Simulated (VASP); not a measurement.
**GW on SiO2**

Wanted: how far GW moves the Kohn-Sham levels of SiO2. The cell has space group R32, a computed entry that need not be the common form of this compound. The start is a computed cell from the Materials Project.

Calculated with VASP 6.6.1; r2SCAN; plane waves and PAW (Si_GW, O_GW), in the first sound run; inputs show where later runs differ.

Report form: the programs' logs are mostly left out.

## Step 1: Set-up

It takes space group R32 (No. 155, trigonal). Conventional cell: a = 7.951 Å, b = 7.951 Å, c = 7.850 Å, α = 90.00°, β = 90.00°, γ = 120.00°. Si has 4 O at 1.61 to 1.62 Å nearest. Nearest to O lie 2 Si at 1.62 Å. Nearest to O lie 2 Si at 1.61 Å. Farther neighbours and most contacts between anions are not listed.

As a file:

```xyz
9
Lattice="3.9756 2.2953 2.6165 -3.9756 2.2953 2.6165 0.0000 -4.5906 2.6165" Properties=species:S:1:pos:R:3 pbc="T T T"
Si    1.7148    0.0000    3.9248
Si   -0.8574    1.4851    3.9248
Si   -0.8574   -1.4851    3.9248
O    -1.5148    0.0000    3.9248
O     0.7574   -1.3118    3.9248
O     0.7574    1.3118    3.9248
O    -1.3259   -2.2940    2.6165
O     2.6496   -0.0013    2.6165
O    -1.3237    2.2953    2.6165
```

## Step 2: Ground state

The orbitals come from a self-consistent r2SCAN run with a tight EDIFF and a narrow smearing. KPOINTS_OPT adds the bands along a path, which shows whether the mesh holds the band edges.

INCAR reads:

```
SYSTEM = SiO2
PREC = Accurate
ENCUT = 440
EDIFF = 1E-08
NELM = 100
ISMEAR = 0
SIGMA = 0.01
LREAL = .FALSE.
ALGO = Normal
METAGGA = R2SCAN
LASPH = .TRUE.
NBANDS = 33
LORBIT = 11
LWAVE = .TRUE.
LCHARG = .FALSE.
KPAR = 8
```

POSCAR reads:

```
SiO2
1.0
    3.9755720963      2.2952976200      2.6165425814
   -3.9755720963      2.2952976200      2.6165425814
    0.0000000000     -4.5905952400      2.6165425814
Si O
3 6
Direct
    0.7156709200      0.2843290800      0.5000000000
    0.5000000000      0.7156709200      0.2843290800
    0.2843290800      0.5000000000      0.7156709200
    0.3094882300      0.6905117700      0.5000000000
    0.5000000000      0.3094882300      0.6905117700
    0.6905117700      0.5000000000      0.3094882300
    0.0000000000      0.3335183400      0.6664816700
    0.6664816700      0.0000000000      0.3335183400
    0.3335183400      0.6664816700      0.0000000000
```

KPOINTS reads:

```
Automatic mesh
0
Gamma
4 4 4
0 0 0
```

KPOINTS_OPT reads:

```
Line mode
8
Line-mode
Reciprocal
  0.00000000   0.00000000   0.00000000 GAMMA
  0.44162533  -0.55837467   0.44162533 P

  0.44162533  -0.55837467   0.44162533 P
  0.50000000  -0.50000000   0.50000000 Z

  0.50000000  -0.50000000   0.50000000 Z
  0.38325066   0.38325066   0.38325066 Q

  0.38325066   0.38325066   0.38325066 Q
  0.00000000   0.00000000   0.00000000 GAMMA

  0.00000000   0.00000000   0.00000000 GAMMA
  0.50000000  -0.50000000   0.00000000 F

  0.50000000  -0.50000000   0.00000000 F
  0.55837467  -0.44162533  -0.44162533 P1

  0.55837467  -0.44162533  -0.44162533 P1
  0.61674934  -0.38325066  -0.38325066 Q1

  0.61674934  -0.38325066  -0.38325066 Q1
  0.50000000   0.00000000   0.00000000 L

  0.50000000   0.00000000   0.00000000 L
  0.50000000  -0.50000000   0.50000000 Z
```

Potentials, in the order of the species: Si_GW and O_GW (PBE family, release 64).

Launch:

```console
$ mpirun -np 8 vasp_std
```

The job ended after 2.5 min (8 MPI ranks of AMD EPYC 7R43, shared host; peak memory 2 GiB; 20 min of CPU time).

The PAW data sets were made with PBE, which is usual practice but a small mismatch for other functionals.

Numbers from this step:

| Item | Value |
| --- | --- |
| free energy (TOTEN) | -89.1614 eV |
| Fermi energy | -1.365 eV |
| pressure | -2.240 GPa |
| least gap on mesh and path | 6.359 eV |
| least direct gap on mesh and path | 6.374 eV |

The highest empty bands on the path are converged less tightly, to about 0.1 eV. Electronic bands along the path, in eV, zero at the valence-band top; v1 is the highest filled band, c1 the lowest empty one:

```tsv
point	v4	v3	v2	v1	c1	c2	c3	c4
Γ	-0.84	-0.36	-0.36	-0.01	6.36	9.90	10.28	10.47
0.43 of the way	-0.88	-0.61	-0.38	-0.21	7.33	9.57	10.24	10.54
P	-0.98	-0.93	-0.90	-0.61	9.27	9.82	10.04	10.74
0.57 of the way	-1.00	-0.99	-0.86	-0.71	9.31	9.80	10.25	10.58
Z	-1.00	-1.00	-0.79	-0.79	9.32	9.79	10.42	10.42
0.57 of the way	-0.98	-0.81	-0.48	-0.14	8.74	9.16	9.53	10.25
Q	-0.99	-0.93	-0.73	-0.40	9.20	9.74	9.77	10.70
0.43 of the way	-0.91	-0.77	-0.53	0.00	7.90	9.28	10.06	10.40
Γ	-0.84	-0.36	-0.36	-0.01	6.36	9.90	10.28	10.47
0.57 of the way	-0.89	-0.60	-0.45	-0.14	7.51	9.53	9.87	10.53
F	-0.98	-0.82	-0.46	-0.17	8.69	9.42	9.55	10.03
0.57 of the way	-0.99	-0.91	-0.59	-0.40	8.98	9.65	9.79	10.46
P1	-0.98	-0.93	-0.90	-0.61	9.27	9.82	10.04	10.74
0.43 of the way	-0.97	-0.97	-0.81	-0.52	9.24	9.82	9.90	10.79
Q1	-0.99	-0.93	-0.73	-0.40	9.20	9.74	9.77	10.70
0.43 of the way	-0.99	-0.68	-0.65	-0.10	8.73	8.88	9.81	10.54
L	-0.87	-0.80	-0.29	-0.05	8.04	8.45	9.78	10.55
0.43 of the way	-0.90	-0.87	-0.45	-0.28	8.59	8.70	10.20	10.38
Z	-1.00	-1.00	-0.79	-0.79	9.32	9.79	10.42	10.42
```

Of the projections kept (Si, O), the largest for each band there; the rest of the weight can lie on other orbitals:

```tsv
point	v4	v3	v2	v1	c1	c2	c3	c4
Γ	O 0.93	O 0.97	O 0.97	O 0.98	O 0.72	O 0.79	Si 0.83	Si 0.73
P	O 0.93	O 0.94	O 0.94	O 0.95	O 0.91	O 0.87	Si 0.54	O 0.61
Z	O 0.93	O 0.93	O 0.94	O 0.94	O 0.90	O 0.89	O 0.51	O 0.51
Q	O 0.93	O 0.94	O 0.94	O 0.97	O 0.92	O 0.84	Si 0.56	Si 0.65
Γ	O 0.93	O 0.97	O 0.97	O 0.98	O 0.72	O 0.79	Si 0.83	Si 0.73
F	O 0.93	O 0.93	O 0.96	O 0.98	O 0.75	O 0.51	O 0.77	O 0.68
```

The cell has a gap of 6.36 eV on mesh and path and a pressure of -2.2 GPa, which holds the misfit of the given cell and coordinates with this functional, and any error of cutoff, mesh and data sets.

## Step 3: Empty bands

The next step needs empty bands that the ground-state run didn't converge, so the Hamiltonian is diagonalised exactly for NBANDS bands, in a single step. LOPTICS writes the k-derivatives of the orbitals (WAVEDER), which give the long-wavelength limit of the screening.

INCAR reads:

```
SYSTEM = SiO2
PREC = Accurate
ENCUT = 440
ISMEAR = 0
SIGMA = 0.01
LREAL = .FALSE.
METAGGA = R2SCAN
LASPH = .TRUE.
NBANDS = 240
ALGO = Exact
NELM = 1
LWAVE = .TRUE.
LCHARG = .FALSE.
LOPTICS = .TRUE.
NEDOS = 1000
CSHIFT = 0.1
```

POSCAR is that of step 2.

KPOINTS is that of step 2.

Launch:

```console
$ mpirun -np 8 vasp_std
```

Run time: 2.9 min. Hardware: 8 MPI ranks; peak memory 3.8 GiB; 23 min of CPU time.

The gap is read on the k-mesh alone, so it is an upper bound where the band edges lie off the mesh.

A gap read on the k-mesh alone can miss the band edges.

This step gave:

```
gap on the k-mesh              : 6.374 eV
least direct gap on the k-mesh : 6.374 eV
```

WAVECAR now holds 240 bands for 48 electrons. Its independent-particle dielectric tensor has xx, yy, zz = 2.1, 2.1, 2.1 on this mesh, which isn't tested for convergence in mesh or bands and lacks local fields.

## Step 4: G0W0, ENCUTGW 80, bands in the sums 240

This step: G0W0 on r2SCAN; plane waves and PAW (Si_GW, O_GW) (VASP 6.6.1).

One pass of GW corrects the levels to first order, with G and W from the starting orbitals.

INCAR reads:

```
SYSTEM = SiO2
PREC = Accurate
ENCUT = 440
ISMEAR = 0
SIGMA = 0.01
LREAL = .FALSE.
METAGGA = R2SCAN
LASPH = .TRUE.
NBANDS = 240
ALGO = EVGW0
NELMGW = 1
ENCUTGW = 80
NOMEGA = 48
PRECFOCK = Fast
NBANDSGW = 32
LWAVE = .FALSE.
LCHARG = .FALSE.
```

POSCAR is that of step 3.

KPOINTS is that of step 3.

Launch:

```console
$ mpirun -np 8 vasp_std
```

The job ended after 4.8 min (8 MPI ranks; peak memory 2.5 GiB; 38 min of CPU time).

Numbers from this step:

```yaml
quasiparticle_gap_on_the_mesh: 8.836 eV
smallest_direct_quasiparticle_gap_on_the_mesh: 8.836 eV
gap_of_the_starting_orbitals_on_the_mesh: 6.374 eV
```

GW takes the gap from 6.374 to 8.836 eV. The value holds for 240 bands, ENCUTGW = 80 eV and this mesh, and isn't shown to be converged in them.

## Step 5: Empty bands

This step: r2SCAN; plane waves and PAW (Si_GW, O_GW) (VASP 6.6.1).

The empty bands are made again, for the run that follows.

INCAR reads:

```
SYSTEM = SiO2
PREC = Accurate
ENCUT = 440
ISMEAR = 0
SIGMA = 0.01
LREAL = .FALSE.
METAGGA = R2SCAN
LASPH = .TRUE.
NBANDS = 376
ALGO = Exact
NELM = 1
LWAVE = .TRUE.
LCHARG = .FALSE.
LOPTICS = .TRUE.
NEDOS = 1000
CSHIFT = 0.1
```

POSCAR is that of step 4.

KPOINTS is that of step 4.

Launch:

```console
$ mpirun -np 8 vasp_std
```

The job ended after 3.1 min (8 MPI ranks; peak memory 3.9 GiB; 24 min of CPU time).

WAVECAR now holds 376 bands for 48 electrons.

## Step 6: G0W0, ENCUTGW 110, bands in the sums 376

This step: G0W0 on r2SCAN; plane waves and PAW (Si_GW, O_GW) (VASP 6.6.1).

ENCUTGW rises to 110 eV and the bands with it, to about the number of plane waves under that cutoff.

INCAR reads:

```
SYSTEM = SiO2
PREC = Accurate
ENCUT = 440
ISMEAR = 0
SIGMA = 0.01
LREAL = .FALSE.
METAGGA = R2SCAN
LASPH = .TRUE.
NBANDS = 376
ALGO = EVGW0
NELMGW = 1
ENCUTGW = 110
NOMEGA = 48
PRECFOCK = Fast
NBANDSGW = 32
LWAVE = .FALSE.
LCHARG = .FALSE.
```

POSCAR is that of step 5.

KPOINTS is that of step 5.

Launch:

```console
$ mpirun -np 8 vasp_std
```

Wall time 8.8 min (8 MPI ranks); peak memory 3.8 GiB.

The gap is now 8.940 eV, +104 meV against the GW run before.

## Step 7: Empty bands

This step: r2SCAN; plane waves and PAW (Si_GW, O_GW) (VASP 6.6.1).

INCAR reads:

```
SYSTEM = SiO2
PREC = Accurate
ENCUT = 440
ISMEAR = 0
SIGMA = 0.01
LREAL = .FALSE.
METAGGA = R2SCAN
LASPH = .TRUE.
NBANDS = 544
ALGO = Exact
NELM = 1
LWAVE = .TRUE.
LCHARG = .FALSE.
LOPTICS = .TRUE.
NEDOS = 1000
CSHIFT = 0.1
```

POSCAR is that of step 6.

KPOINTS is that of step 6.

Launch:

```console
$ mpirun -np 8 vasp_std
```

Elapsed: 3.9 min, on 8 MPI ranks; peak memory 4 GiB; 31 min of CPU time.

WAVECAR now holds 544 bands for 48 electrons.

## Step 8: G0W0, ENCUTGW 140, bands in the sums 544

This step: G0W0 on r2SCAN; plane waves and PAW (Si_GW, O_GW) (VASP 6.6.1).

ENCUTGW rises to 140 eV and the bands with it, to about the number of plane waves under that cutoff.

INCAR reads:

```
SYSTEM = SiO2
PREC = Accurate
ENCUT = 440
ISMEAR = 0
SIGMA = 0.01
LREAL = .FALSE.
METAGGA = R2SCAN
LASPH = .TRUE.
NBANDS = 544
ALGO = EVGW0
NELMGW = 1
ENCUTGW = 140
NOMEGA = 48
PRECFOCK = Fast
NBANDSGW = 32
LWAVE = .FALSE.
LCHARG = .FALSE.
```

POSCAR is that of step 7.

KPOINTS is that of step 7.

Launch:

```console
$ mpirun -np 8 vasp_std
```

Run time: 20 min. Hardware: 8 MPI ranks; peak memory 5.4 GiB.

The gap is now 9.051 eV, +111 meV against the GW run before.

## Step 9: Summary

This step: GW series: G0W0 on r2SCAN; plane waves and PAW (VASP 6.6.1).

Derived from the runs above.

Numbers from this step:

```
gap extrapolated to a complete basis        : 9.191 eV
direct gap extrapolated to a complete basis : 9.191 eV
```

Cost is wall time times ranks on a shared host, with the step that makes the empty bands. GW runs:

```tsv
level	bands	ENCUTGW (eV)	NOMEGA	k mesh	starting gap (eV)	quasiparticle gap (eV)	direct gap (eV)	cost (core minutes)
G0W0	240	80	48	4x4x4	6.374	8.836	8.836	61.21
G0W0	376	110	48	4x4x4	6.374	8.94	8.94	95.08
G0W0	544	140	48	4x4x4	6.374	9.051	9.051	190.3
```

## Step 10: Outcome

* G0W0 on r2SCAN, 544 bands, ENCUTGW 140 eV, NOMEGA 48, mesh 4×4×4: 6.374 → 9.051 eV
* G0W0 on r2SCAN, 240 bands, ENCUTGW 80 eV, NOMEGA 48, mesh 4×4×4: 6.374 → 8.836 eV
* gap at a complete basis (linear in ENCUTGW^-3/2): 9.19 eV

What this shows: G0W0 gives a quasiparticle gap of 9.051 eV on the mesh, 2.68 eV over the r2SCAN gap on the same mesh. On mesh and path the starting valence top lies at (0.219, 0.219, 0.219) and the conduction bottom at Γ, so the starting gap is indirect. At the starting level the gap on the GW mesh lies within 20 meV of that on the path. The steps of the series move the gap by +104, +111 meV; the last costs 2.0 times the one before. The last step lies outside a tolerance of 30 meV, picked for this account, and the last two together move the gap by +215 meV. Extrapolated from the last three points to a complete basis, the gap is 9.19 eV, +140 meV from the dearest run. The extrapolation removes the error of the response basis alone, at this mesh, ENCUT and data set. Not tabulated here, as repeats of values shown or as unfit to read for their mesh, reference level or band range: eps2 curves (empty bands); eps1 curves and static values (empty bands); gaps (empty bands).

[Lines on the potential files, build, host, timing and source positions are cut from VASP's logs without a mark.]

[Logs are printed without paths, hosts, clocks, repeated set-up lines and the standing remarks that a program may print on its own settings, such as how far it seeks lower states.]

[Hosts, paths, dates, database ids (printed as entryN), source tags and the programs' standing remarks are cut or masked in the printed files.]

[Pressures printed for these runs are not shown converged in the cutoff: they can be off by several GPa and have the wrong sign.]

[In band tables of VASP the shares of atoms and orbitals are scaled to a sum of 1 inside the atoms' spheres.]
